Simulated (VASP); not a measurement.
LaSi3Ir: relaxation of cell and atoms with RPBE

LaSi3Ir:

```
CELL_PARAMETERS angstrom
-2.15915 2.15915 4.97282
2.15915 -2.15915 4.97282
2.15915 2.15915 -4.97282
ATOMIC_POSITIONS crystal
La 0.99846 0.99846 0.00000
Si 0.76239 0.26239 0.50000
Si 0.26239 0.76239 0.50000
Si 0.41220 0.41220 0.00000
Ir 0.65406 0.65406 0.00000
```

* Program: VASP 6.6.1
* Task: relaxation of cell and atoms
* Functional: RPBE
* Potentials or basis: VASP PAW PBE potentials, release 64 (La, Si, Ir)
* Cutoff: 600 eV
* k mesh: 12 × 12 × 12
* Occupations: methfessel-paxton, width 0.1 eV
* Spin: no spin polarisation
* Further INCAR settings: ALGO = Normal; EDIFF = 1e-07; IBRION = 2; EDIFFG = -0.005; NSW = 90; ISIF = 3

```json
{
 "Pressure after relaxing": "0.0 GPa",
 "Largest force after relaxing": "0.004 eV/Å",
 "Band gap on the k mesh": "none (metal or under the smearing width)"
}
```

Forces in eV/Å, atoms in the order of the input:
```
La   0.000  0.000 -0.002
Si   0.000  0.000 -0.002
Si   0.000  0.000 -0.002
Si   0.000  0.000  0.003
Ir   0.000  0.000  0.004
```

Final structure:
```
CELL_PARAMETERS angstrom
-2.15915 2.15915 4.97282
2.15915 -2.15915 4.97282
2.15915 2.15915 -4.97282
ATOMIC_POSITIONS crystal
La 0.99846 0.99846 0.00000
Si 0.76239 0.26239 0.50000
Si 0.26239 0.76239 0.50000
Si 0.41220 0.41220 0.00000
Ir 0.65406 0.65406 0.00000
```

Levels at points of the mesh, in eV from the Fermi level:
```csv
k point,band 12,band 13,band 14,band 15,band 16,band 17,band 18,band 19,band 20
"(0.00, 0.00, 0.00)",-3.01,-2.68,-1.60,-1.60,0.07,0.07,1.14,1.85,2.11
"(0.50, 0.00, 0.00)",-3.11,-2.70,-2.11,-1.38,-0.58,0.03,1.56,2.00,2.20
"(0.50, 0.50, 0.00)",-3.03,-2.72,-2.72,-2.12,-1.81,1.83,1.97,2.20,2.34
"(0.50, 0.50, 0.50)",-2.46,-2.46,-2.21,-0.38,0.74,0.74,1.47,1.47,1.94
```

It took 4.1 min on 2 MPI ranks on AMD EPYC 9R45 96-Core Processor (Zen 5), with other jobs on the host, peak memory 0.68 GiB a rank.

Caveat: the relaxation stopped at its first step, so nothing moved; the PAW data sets were made with another functional, which shifts forces and pressure a little. The run has no spin-orbit coupling, so splittings on Ir, La are missing.
